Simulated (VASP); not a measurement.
Zn8SeF15 (a cell with a defect), 24 atoms in the cell. The cell holds a defect, 24 atoms: a = 7.645 Å, b = 6.954 Å, c = 7.342 Å, α = 64.58°, β = 55.25°, γ = 60.17°. 

```yaml
Program: VASP 6.6.1
Task: single point
Functional: PBE
Potentials_or_basis: VASP PAW PBE potentials, release 64 (Zn, Se, F)
Cutoff: 520 eV
k_mesh: 3 × 3 × 3
Occupations: fermi-dirac, width 0.01 eV
Spin: no spin polarisation
Dipole_correction: no
Charge: -1
Further_INCAR_settings: LREAL = Auto; ALGO = Fast; EDIFF = 1e-07; NBANDS = 122; NELECT = 208.0
```

Potentials or basis: VASP PAW PBE potentials, release 64 (Zn, Se, F).

Run with:

```bash
$ cat potpaw_PBE.64/Zn/POTCAR potpaw_PBE.64/Se/POTCAR potpaw_PBE.64/F/POTCAR > POTCAR
$ mpirun -np 1 vasp_std > vasp.out
```

Hardware: 1 thread of Intel(R) Xeon(R) 6975P-C (Granite Rapids), on a shared host.

Task: How long does it take, and how much memory?

Result: Run time: 10 min on 1 thread of Intel(R) Xeon(R) 6975P-C (Granite Rapids) (shared host), peak memory 0.62 GiB. Counts: scf iterations 18, k points 14.
